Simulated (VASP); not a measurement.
# Al17N16 (a cell with a defect) in VASP: notebook, part 4 of 4

VASP 6.6.1. Earlier steps stand in the parts before.

### Step 5. Single point, r2SCAN

POSCAR reads:

```
Al17N16
1.0
    6.2595139100      0.0000000600      0.0000000000
   -3.1297570100      5.4208980300      0.0000000000
    0.0000000000      0.0000000000     10.0348065900
Al N
17 16
Direct
    0.4196261300      0.2290553100      0.2228477300
    0.1549988000      0.3288789900      0.4995165500
    0.3222269400      0.1608359400      0.7543353400
    0.1670597700      0.3345017800      0.9974278600
    0.3318226700      0.6750973100      0.2509119000
    0.1267877300      0.8134598200      0.4927649500
    0.3216830900      0.6619448600      0.7514412800
    0.1837559700      0.8465394500      0.9902158400
    0.8189164900      0.1745041600      0.2541052700
    0.6260197300      0.2900608000      0.5216497400
    0.8298360100      0.1596605700      0.7570491100
    0.6892061100      0.3552390300      0.9859135600
    0.7589186900      0.6014739500      0.3145882200
    0.6331292100      0.8257592400      0.5149625800
    0.8247695600      0.6635778500      0.7403989200
    0.6694861800      0.8299928200      0.9990249700
    0.0427785600     -0.0431482200      0.2582024900
    0.3228233400      0.1665429400      0.4209134200
    0.1669238400      0.3128985200      0.1933897800
    0.3452529500      0.1854771500      0.9412831600
    0.1604064000      0.3265566900      0.6886534800
    0.3103838900      0.6604612400      0.4384837600
    0.2682484600      0.9034560100      0.1684525800
    0.3333940100      0.6643321300      0.9409877900
    0.1637973700      0.8326910300      0.6866200600
    0.8127420800      0.1573433800      0.4421864700
    0.7346400500      0.3863967000      0.1801440800
    0.8352740700      0.1668094100      0.9457837200
    0.6548515100      0.3136190900      0.7051012500
    0.7672644800      0.6222843800      0.4950496700
    0.6814249100      0.8304699600      0.1960558100
    0.8485190800      0.6853952400      0.9335705400
    0.6542913800      0.8328672000      0.6991942800
```

INCAR.step1 reads:

```
SYSTEM = Al17N16
  PREC = Accurate
  ENCUT = 580
  ISMEAR = -1
  SIGMA = 0.01
  LREAL = Auto
  LASPH = .TRUE.
  NELM = 120
  NBANDS = 88
  NELECT = 130.0
  GGA = PE
  ALGO = Normal
  EDIFF = 1E-5
  LWAVE = .TRUE.
  LCHARG = .FALSE.
  GGA_COMPAT = .FALSE.
```

INCAR.step2 reads:

```
SYSTEM = Al17N16
  PREC = Accurate
  ENCUT = 580
  EDIFF = 1E-6
  ISMEAR = -1
  SIGMA = 0.01
  LREAL = Auto
  LASPH = .TRUE.
  NELM = 120
  ALGO = Normal
  ISIF = 2
  LWAVE = .FALSE.
  LCHARG = .FALSE.
  METAGGA = R2SCAN
  LMIXTAU = .TRUE.
  NBANDS = 88
  NELECT = 130.0
  ISTART = 1
  GGA_COMPAT = .FALSE.
```

KPOINTS reads:

```
Automatic mesh
0
Gamma
  1 1 1
  0.25 0.25 0.25
```

Potentials or basis: VASP PAW PBE potentials, release 64 (Al, N).

Started as:

```sh
$ cat potpaw_PBE.64/Al/POTCAR potpaw_PBE.64/N/POTCAR > POTCAR
$ cp INCAR.step1 INCAR
$ mpirun -np 1 vasp_std > vasp.out
$ cp INCAR.step2 INCAR
$ mpirun -np 1 vasp_std > vasp.out
```

OUTCAR:

```text
SYSTEM = Al17N16
   PREC = Accurate
   ENCUT = 580
   EDIFF = 1E-6
   ISMEAR = -1
   LREAL = Auto
   LASPH = .TRUE.
   NELM = 120
   ISIF = 2
   METAGGA = R2SCAN
   NELECT = 130.0
   ISTART = 1

 ion  position               nearest neighbor table
   1  0.420  0.229  0.223-  27 1.76  23 1.85  19 1.92  18 2.06  17 2.14  13 2.42   9 2.70  12 2.79
                             4 3.02   5 3.12   8 3.13  10 3.21   5 3.24
   2  0.155  0.329  0.500-  21 1.90  22 1.90  26 1.94  18 1.96  14 3.06   9 3.06  10 3.09   7 3.11
                             5 3.12   6 3.13  11 3.13   3 3.14   6 3.14  17 3.19  10 3.20  14 3.21
   3  0.322  0.161  0.754-  29 1.87  20 1.88  21 1.89  25 1.90  10 2.86   8 2.92   4 3.02  12 3.06
                            11 3.08  15 3.12   7 3.12   2 3.14   7 3.14  15 3.15  11 3.18   6 3.23
   4  0.167  0.335  0.997-  20 1.86  28 1.87  24 1.88  19 1.97   1 3.02   3 3.02  11 3.03   7 3.04
                            12 3.06   8 3.11  16 3.12  16 3.14   5 3.14   8 3.15   9 3.19  12 3.21
   5  0.332  0.675  0.251-  23 1.86  22 1.89  31 1.98  19 2.05  13 3.00   6 3.07   9 3.09  17 3.10
                            14 3.11   1 3.12   2 3.12  16 3.12   8 3.14   4 3.14   9 3.17   1 3.24
   6  0.127  0.813  0.493-  22 1.91  30 1.95  25 1.96  18 2.05  17 2.66  13 2.68  15 2.98   5 3.07
                            10 3.07   2 3.13  14 3.14  14 3.14   2 3.14   7 3.21  10 3.22   3 3.23
[... 752 lines left out ...]
 [bands above 77 left out]

------------------------ aborting loop because EDIFF is reached ----------------------------------------

  FORCE on cell =-STRESS in cart. coord.  units (eV):
  Direction    XX          YY          ZZ          XY          YZ          ZX
  --------------------------------------------------------------------------------------
  -------------------------------------------------------------------------------------
  Total       -1.6893574     -1.1058700     -1.4828370      4.5678296     -6.9884195     -8.3691341
  in kB       -7.9489774     -5.2034790     -6.9772316     21.4931276    -32.8827928    -39.3795053
  external PRESSURE =      -6.7098960 kB  Pullay stress =       0.0000000 kB

 VOLUME and BASIS-vectors are now :
 -----------------------------------------------------------------------------
  energy-cutoff  :      580.00
  volume of cell :      340.50
      direct lattice vectors                 reciprocal lattice vectors
     6.259513910  0.000000060  0.000000000     0.159756813  0.092235641  0.000000000
    -3.129757010  5.420898030  0.000000000    -0.000000002  0.184471279  0.000000000
     0.000000000  0.000000000 10.034806590     0.000000000  0.000000000  0.099653141

 POSITION                                       TOTAL-FORCE (eV/Angst)
 -----------------------------------------------------------------------------------
      1.90977      1.24169      2.23623         0.071886     -0.450021     -0.198184
     -0.05909      1.78282      5.01255        -0.102517      0.092092      0.063052
      1.51361      0.87188      7.56961         0.157246     -0.013859      0.036064
     -0.00120      1.81330     10.00900        -0.092171      0.033831     -0.011448
     -0.03584      3.65963      2.51785         0.046561      0.028754      0.013617
     -1.75230      4.40968      4.94480        -0.086311      0.032027     -0.050339
[... 25 lines left out ...]
      3.16620      3.71546      9.36820         0.180112     -0.211247      0.040816
      1.48887      4.51489      7.01628        -0.284336      0.138013      0.015450
 -----------------------------------------------------------------------------------
    total drift:                               -0.014833     -0.006866     -0.020503

  FREE ENERGIE OF THE ION-ELECTRON SYSTEM (eV)
  ---------------------------------------------------
  free  energy   TOTEN  =      -314.4784948136 eV

  energy  without entropy=     -314.4784948136  energy(sigma->0) =     -314.47849481
```

OUTCAR.step1:

```text
SYSTEM = Al17N16
   PREC = Accurate
   ENCUT = 580
   ISMEAR = -1
   LREAL = Auto
   LASPH = .TRUE.
   NELM = 120
[... 797 lines left out ...]
     -1.75230      4.40968      4.94480        -0.033820      0.118152      0.003582
[... 25 lines left out ...]
      3.16620      3.71546      9.36820         0.184447     -0.157730      0.009686
      1.48887      4.51489      7.01628        -0.245667      0.120549      0.058424
 -----------------------------------------------------------------------------------
    total drift:                               -0.008583     -0.003198      0.015485

  FREE ENERGIE OF THE ION-ELECTRON SYSTEM (eV)
  ---------------------------------------------------
  free  energy   TOTEN  =      -242.7026098087 eV

  energy  without entropy=     -242.7026098087  energy(sigma->0) =     -242.70260981
```

OSZICAR.step1:

```text
N       E                     dE             d eps       ncg     rms          rms(c)
DAV:   1     0.587084904262E+03    0.58708E+03   -0.64670E+04  1056   0.146E+03
DAV:   2    -0.216911490184E+03   -0.80400E+03   -0.77249E+03  1328   0.286E+02
DAV:   3    -0.277238088068E+03   -0.60327E+02   -0.59857E+02  1304   0.855E+01
DAV:   4    -0.278197097604E+03   -0.95901E+00   -0.95496E+00  1288   0.113E+01
DAV:   5    -0.278215894132E+03   -0.18797E-01   -0.18775E-01  1272   0.151E+00    0.335E+01
DAV:   6    -0.242958735125E+03    0.35257E+02   -0.14299E+02  1248   0.355E+01    0.121E+01
DAV:   7    -0.242901542724E+03    0.57192E-01   -0.54709E+00  1272   0.801E+00    0.806E+00
DAV:   8    -0.242713010999E+03    0.18853E+00   -0.54969E-01  1200   0.303E+00    0.197E+00
DAV:   9    -0.242699081164E+03    0.13930E-01   -0.90698E-02  1328   0.126E+00    0.615E-01
DAV:  10    -0.242701727850E+03   -0.26467E-02   -0.40780E-02  1224   0.676E-01    0.418E-01
DAV:  11    -0.242702009701E+03   -0.28185E-03   -0.48977E-03  1248   0.324E-01    0.220E-01
DAV:  12    -0.242702625268E+03   -0.61557E-03   -0.17622E-03  1256   0.160E-01    0.567E-02
DAV:  13    -0.242702609630E+03    0.15638E-04   -0.27276E-04  1200   0.592E-02    0.192E-02
DAV:  14    -0.242702609809E+03   -0.17882E-06   -0.23076E-05   832   0.211E-02
   1 F= -.24270261E+03 E0= -.24270261E+03  d E =-.129483E-11
```

Wall time 12 min (1 thread of Intel Xeon 6975P-C (Granite Rapids), shared host); peak memory 0.56 GiB.

What came out:

```yaml
Free_energy: -314.4785 eV
Largest_force: 0.619 eV/Å
```

Forces in eV/Å, atoms in the order of the input:
```
Al   0.072 -0.450 -0.198
Al  -0.103  0.092  0.063
Al   0.157 -0.014  0.036
Al  -0.092  0.034 -0.011
Al   0.047  0.029  0.014
Al  -0.086  0.032 -0.050
Al   0.193 -0.018  0.030
Al  -0.062  0.165  0.090
Al   0.112 -0.002  0.015
Al  -0.037  0.187  0.078
Al   0.051 -0.112  0.007
Al  -0.154  0.046  0.003
Al   0.225  0.192  0.119
Al  -0.085  0.004  0.092
Al   0.116 -0.078 -0.001
Al  -0.076  0.121 -0.040
Al   0.270  0.039 -0.237
N    0.075 -0.073  0.222
N    0.002  0.196 -0.077
N    0.083 -0.141 -0.066
N   -0.175  0.089 -0.028
N    0.236 -0.077 -0.038
N   -0.367  0.137  0.016
N    0.195 -0.076 -0.057
N   -0.240  0.103 -0.026
N    0.120 -0.133  0.033
N   -0.479 -0.196  0.339
N    0.246 -0.082 -0.050
N   -0.112  0.066 -0.019
N    0.024 -0.141 -0.418
N   -0.052  0.131  0.103
N    0.180 -0.211  0.041
N   -0.284  0.138  0.015
```

Caveat: the k points lie up to 0.58 Å⁻¹ apart; the cell carries a net charge on a neutralising background, which shifts energy and pressure; the cell is charged against a uniform background, so pressure and absolute levels hang on convention; the PAW data sets were made with another functional, which shifts forces and pressure a little.
